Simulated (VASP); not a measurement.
## CsMg3: relaxation of cell and atoms with BLYP

Crystal: CsMg3.

```
Cs Mg
1.0
     3.75260    0.00000    0.00000
     0.00000    4.90076    0.00000
     0.00000    0.00000    8.43452
Cs Mg
1 3
Direct
  0.50000 0.00000 0.13759
  0.50000 0.50000 0.74904
  0.00000 0.50000 0.44918
  0.00000 0.00000 0.66419
```

The cell comes from a database or a generator and needn't be the stable form of this composition.

- Program: VASP 6.6.1
- Task: relaxation of cell and atoms
- Functional: BLYP
- Potentials or basis: VASP PAW PBE potentials, release 64 (Cs_sv, Mg)
- Cutoff: 600 eV
- k mesh: 5 × 5 × 3
- Occupations: fermi-dirac, width 0.05 eV
- Spin: no spin polarisation
- Further INCAR settings: ALGO = Normal; EDIFF = 1e-07; IBRION = 2; EDIFFG = -0.02; NSW = 60; ISIF = 3

```json
{"Relaxed volume": "42.08 Å³/atom", "Relaxed cell": "a = 3.832 Å, b = 5.171 Å, c = 8.493 Å, α = 90.00°, β = 90.00°, γ = 90.00°", "Space group after relaxing (to 0.05 Å)": "Pmm2 (No. 25)", "Energy gained by relaxing": "12.8 meV/atom", "Ionic steps": "8", "Pressure after relaxing": "0.0 GPa", "Largest force after relaxing": "0.018 eV/Å", "Band gap on the k mesh": "none (metal or under the smearing width)"}
```

Forces on the atoms (eV/Å):
```
Cs   0.000  0.000  0.018
Mg   0.000  0.000 -0.009
Mg   0.000  0.000 -0.004
Mg   0.000  0.000 -0.005
```

The path:
| step | energy change (eV) | largest force (eV/Å) | pressure (GPa) | volume (Å³) |
| --- | --- | --- | --- | --- |
| 1 | 0.0000 | 0.0980 | 0.90 | 155.12 |
| 2 | -0.0270 | 0.1176 | 0.45 | 160.03 |
| 3 | -0.0386 | 0.1527 | -0.03 | 166.43 |
| 4 | -0.0415 | 0.1378 | -0.03 | 166.70 |
| 5 | -0.0484 | 0.0842 | -0.04 | 167.48 |
| 6 | -0.0485 | 0.0847 | -0.01 | 169.01 |
| 7 | -0.0513 | 0.0217 | -0.03 | 168.19 |
| 8 | -0.0513 | 0.0185 | -0.03 | 168.31 |

Final structure:
```
CELL_PARAMETERS angstrom
3.83219 0.00000 0.00000
0.00000 5.17105 0.00000
0.00000 0.00000 8.49331
ATOMIC_POSITIONS crystal
Cs 0.50000 0.00000 0.13704
Mg 0.50000 0.50000 0.73984
Mg 0.00000 0.50000 0.45520
Mg 0.00000 0.00000 0.66792
```

Levels at points of the mesh, in eV from the Fermi level:
```
           k point  band 4  band 5  band 6  band 7  band 8  band 9  band 10  band 11
(0.00, 0.00, 0.00)   -9.88   -5.30   -2.18   -1.00   -0.07    0.55     1.63     1.86
```

It took 3.5 min on 1 thread of Intel(R) Xeon(R) 6975P-C (Granite Rapids), with other jobs on the host, peak memory 0.3 GiB.

Caveat: the PAW data sets were made with another functional, which shifts forces and pressure a little. The run has no spin-orbit coupling, so splittings on Cs are missing.
